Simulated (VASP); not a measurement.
**Shielding tensors and field gradients of TlF**

Aim: NMR shielding tensors and field gradients of TlF. The cell has space group Fmmm. The start is a cell from a database of measured crystal structures.

Program: VASP 6.6.1. Level of theory: LDA; plane waves and PAW (Tl_d, F), in the first sound run; inputs show where later runs differ. Results are calculated unless marked as measured.

The database entry behind the starting cell is an old determination (1935), so it need not match the best structure at ambient conditions.

## (1) The structure

It takes space group Fmmm (No. 69, orthorhombic). Conventional cell: a = 5.180 Å, b = 5.495 Å, c = 6.080 Å, α = 90.00°, β = 90.00°, γ = 90.00°. Nearest to Tl lie 2 F at 2.59 Å. Nearest to F lie 2 Tl at 2.59 Å. Farther neighbours and most contacts between anions are not listed.

Structure file:

```xyz
2
Lattice="0.0000 2.7475 3.0400 2.5900 0.0000 3.0400 2.5900 2.7475 0.0000" Properties=species:S:1:pos:R:3 pbc="T T T"
Tl    0.0000    0.0000    0.0000
F     2.5900    2.7475    3.0400
```

## (2) Ground state

A ground-state run shows first whether the cell has a gap, which the response steps need; its size sets how fine their mesh has to be.

File INCAR:

```
SYSTEM = TlF
PREC = Accurate
ENCUT = 520
EDIFF = 1E-07
NELM = 100
ISMEAR = 0
SIGMA = 0.01
LREAL = .FALSE.
ALGO = Normal
GGA = CA
NBANDS = 16
LORBIT = 11
LWAVE = .FALSE.
LCHARG = .FALSE.
KPAR = 8
```

File POSCAR:

```
TlF
1.0
    0.0000000000      2.7475000000      3.0400000000
    2.5900000000      0.0000000000      3.0400000000
    2.5900000000      2.7475000000      0.0000000000
Tl F
1 1
Direct
    0.0000000000      0.0000000000      0.0000000000
    0.5000000000      0.5000000000      0.5000000000
```

File KPOINTS:

```
Automatic mesh
0
Gamma
6 6 6
0 0 0
```

Potentials, in the order of the species: Tl_d and F (PBE family, release 64).

Run with:

```bash
> mpirun -np 8 vasp_std
```

The program printed:

```text
[banner, memory and clock lines left out]
running    8 mpi-ranks, on    1 nodes
 distrk:  each k-point on    1 cores,    8 groups
 distr:  one band on    1 cores,    1 groups

 POSCAR found type information on POSCAR TlF
 POSCAR found :  2 types and       2 ions
|                                                                             |
|           W    W    AA    RRRRR   N    N  II  N    N   GGGG   !!!           |
|           W    W   A  A   R    R  NN   N  II  NN   N  G    G  !!!           |
|           W    W  A    A  R    R  N N  N  II  N N  N  G       !!!           |
|           W WW W  AAAAAA  RRRRR   N  N N  II  N  N N  G  GGG   !            |
|           WW  WW  A    A  R   R   N   NN  II  N   NN  G    G                |
|           W    W  A    A  R    R  N    N  II  N    N   GGGG   !!!           |
|                                                                             |
|     For optimal performance we recommend to set                             |
|       NCORE = 2 up to number-of-cores-per-socket                            |
|     NCORE specifies how many cores store one orbital (NPAR=cpu/NCORE).      |
|     This setting can greatly improve the performance of VASP for DFT.       |
|     The default, NCORE=1 might be grossly inefficient on modern             |
|     multi-core architectures or massively parallel machines. Do your        |
|     Unfortunately you need to use the default for GW and RPA                |
|     calculations (for HF NCORE is supported but not extensively tested      |
|     yet).                                                                   |
|                                                                             |

|                                                                             |
|               ----> ADVICE to this user running VASP <----                  |
|                                                                             |
|     You enforced a specific xc type in the INCAR file but a different       |
|     [... a line on the potential file left out ...]
|     I HOPE YOU KNOW WHAT YOU ARE DOING!                                     |
|                                                                             |

 LDA part: xc-table for (Slater(with rela. corr.)+CA(PZ))
 , standard interpolation
 POSCAR, INCAR and KPOINTS ok, starting setup
 FFT: planning ... GRIDC
 FFT: planning ... GRID_SOFT
 FFT: planning ... GRID
 WAVECAR not read
 entering main loop
       N       E                     dE             d eps       ncg     rms          rms(c)
DAV:   1     0.957333448798E+02    0.95733E+02   -0.11019E+04  1536   0.115E+03
DAV:   2    -0.695997581826E+01   -0.10269E+03   -0.10005E+03  1776   0.263E+02
DAV:   3    -0.952303440922E+01   -0.25631E+01   -0.25597E+01  1816   0.403E+01
DAV:   4    -0.953421598750E+01   -0.11182E-01   -0.11181E-01  1928   0.291E+00
DAV:   5    -0.953431081183E+01   -0.94824E-04   -0.94824E-04  1864   0.266E-01    0.547E+00
DAV:   6    -0.850533650810E+01    0.10290E+01   -0.42041E+00  1480   0.192E+01    0.326E+00
DAV:   7    -0.846267773752E+01    0.42659E-01   -0.36595E-01  1576   0.425E+00    0.160E+00
DAV:   8    -0.843020736036E+01    0.32470E-01   -0.75606E-02  1640   0.232E+00    0.265E-01
DAV:   9    -0.842973715846E+01    0.47020E-03   -0.63262E-03  1832   0.498E-01    0.938E-02
DAV:  10    -0.842984322026E+01   -0.10606E-03   -0.88674E-04  1696   0.241E-01    0.398E-02
DAV:  11    -0.842982243540E+01    0.20785E-04   -0.43810E-04  1648   0.157E-01    0.247E-02
DAV:  12    -0.842980302948E+01    0.19406E-04   -0.10595E-04  1648   0.703E-02    0.587E-03
DAV:  13    -0.842980224789E+01    0.78159E-06   -0.90794E-06  1752   0.207E-02    0.114E-03
DAV:  14    -0.842980229729E+01   -0.49397E-07   -0.43913E-07  1840   0.425E-03
   1 F= -.84298023E+01 E0= -.84298023E+01  d E =-.270751E-74
```

It took 3.4 s on 8 MPI ranks of Intel Xeon 6975P-C (Granite Rapids), shared host; peak memory 1.3 GiB.

Lines that name or quote the potential files are left out of all logs, and their timing lines are given in words.

Parts of OUTCAR (step 2):

```text
ion  position               nearest neighbor table
   1  0.000  0.000  0.000-   2 2.59   2 2.59   2 2.75   2 2.75
   2  0.500  0.500  0.500-   1 2.59   1 2.59   1 2.75   1 2.75

  LATTYP: Found a face centered orthorhombic cell.
 ALAT       =     5.1800000000
 B/A-ratio  =     1.0608108108
 C/A-ratio  =     1.1737451737

 Subroutine GETGRP returns: Found  8 space group operations
 (whereof  8 operations were pure point group operations)

The static configuration has the point symmetry D_2h.

 Found     46 irreducible k-points:

   k-points           NKPTS =     46   k-points in BZ     NKDIM =     46   number of bands    NBANDS=     16

   dimension x,y,z NGX =    30 NGY =   30 NGZ =   28
   dimension x,y,z NGXF=    60 NGYF=   60 NGZF=   56

   ENCUT  =  520.0 eV  38.22 Ry    6.18 a.u.   7.62  7.43  7.02*2*pi/ulx,y,z

   NELECT =      20.0000    total number of electrons

 k-points in reciprocal lattice and weights: Automatic mesh
   0.00000000  0.00000000  0.00000000       0.005
   0.16666667  0.00000000  0.00000000       0.037
   0.33333333  0.00000000 -0.00000000       0.037
   0.50000000  0.00000000 -0.00000000       0.019
   0.16666667  0.16666667  0.00000000       0.009
   0.33333333  0.16666667 -0.00000000       0.037
   0.50000000  0.16666667 -0.00000000       0.037
  -0.33333333  0.16666667  0.00000000       0.037
  -0.16666667  0.16666667 -0.00000000       0.019
[...]
-0.16666667  0.33333333  0.50000000       0.009
   0.00000000  0.50000000  0.50000000       0.005

 average (electrostatic) potential at core
       1 -85.2394       2 -75.1163

 E-fermi :   2.2721

 k-point     1 :       0.0000    0.0000    0.0000
  band No.  band energies     occupation
    ...
      6      -7.1105      2.00000
      7      -2.9253      2.00000
      8      -0.8951      2.00000
      9      -0.6732      2.00000
     10      -0.4833      2.00000
     11      10.7162      0.00000
     12      11.9867      0.00000
     13      12.8170      0.00000
     14      14.1612      0.00000
     15      14.9356      0.00000
    ...

 k-point     2 :       0.1667    0.0000    0.0000
  band No.  band energies     occupation
    ...
      6      -7.1621      2.00000
      7      -3.1053      2.00000
      8      -0.6637      2.00000
      9      -0.5162      2.00000
     10      -0.1664      2.00000
     11       8.7950      0.00000
     12      10.4863      0.00000
     13      11.7686      0.00000
     14      13.2798      0.00000
     15      15.8106      0.00000
    ...

 k-point     3 :       0.3333    0.0000   -0.0000
  band No.  band energies     occupation
    ...
      6      -7.1639      2.00000
      7      -3.2449      2.00000
      8      -0.4491      2.00000
      9      -0.4102      2.00000
     10       1.0269      2.00000
     11       5.7067      0.00000
     12       9.0850      0.00000
     13      10.6509      0.00000
     14      12.9742      0.00000
     15      16.3909      0.00000
    ...

  Total        0.2271008     -0.6677834     -1.1847198     -0.0000000      0.0000000      0.0000000
  in kB        8.4098487    -24.7289204    -43.8717742     -0.0000000      0.0000000      0.0000000
  external PRESSURE =     -20.0636153 kB  Pullay stress =       0.0000000 kB

  energy-cutoff  :      520.00
  volume of cell :       43.27
      direct lattice vectors                 reciprocal lattice vectors
     0.000000000  2.747500000  3.040000000    -0.193050193  0.181983621  0.164473684
     2.590000000  0.000000000  3.040000000     0.193050193 -0.181983621  0.164473684
     2.590000000  2.747500000  0.000000000     0.193050193  0.181983621 -0.164473684

 POSITION                                       TOTAL-FORCE (eV/Angst)
 -----------------------------------------------------------------------------------
      0.00000      0.00000      0.00000        -0.000000      0.000000     -0.000000
      2.59000      2.74750      3.04000         0.000000      0.000000      0.000000
 -----------------------------------------------------------------------------------
    total drift:                                0.000000      0.000000      0.000000

  FREE ENERGIE OF THE ION-ELECTRON SYSTEM (eV)
  ---------------------------------------------------
  free  energy   TOTEN  =        -8.4298022973 eV

  energy  without entropy=       -8.4298022973  energy(sigma->0) =       -8.42980230

 total charge
# of ion       s       p       d       tot
------------------------------------------
    1        1.291   0.129   9.679  11.099
    2        1.736   4.267   0.000   6.003
--------------------------------------------------
tot          3.027   4.396   9.679  17.102

[... 3 further parts left out ...]
```

The gap is read on the k-mesh alone, so it is an upper bound where the band edges lie off the mesh. The PAW data sets were made with PBE, though LDA sets exist; this is a small mismatch.

Numbers from this step:

```yaml
free_energy_toten: -8.430 eV
fermi_energy: 2.272 eV
pressure: -2.006 GPa
gap_on_the_k_mesh: 1.751 eV
least_direct_gap_on_the_k_mesh: 1.751 eV
```

The cell has a gap of 1.75 eV on this mesh and a pressure of -2.0 GPa, which holds the misfit of the given cell and coordinates with this functional, and any error of cutoff, mesh and data sets. Spin-orbit coupling is left out, which can shift or reorder these edges.

(Part 1 of 2 ends here.)

[Lines on the potential files, build, host, timing and source positions are cut from VASP's logs without a mark.]

[Logs are printed without paths, hosts, clocks, repeated set-up lines and the standing remarks that a program may print on its own settings, such as how far it seeks lower states.]

[Hosts, paths, dates, database ids (printed as entryN), source tags and the programs' standing remarks are cut or masked in the printed files.]
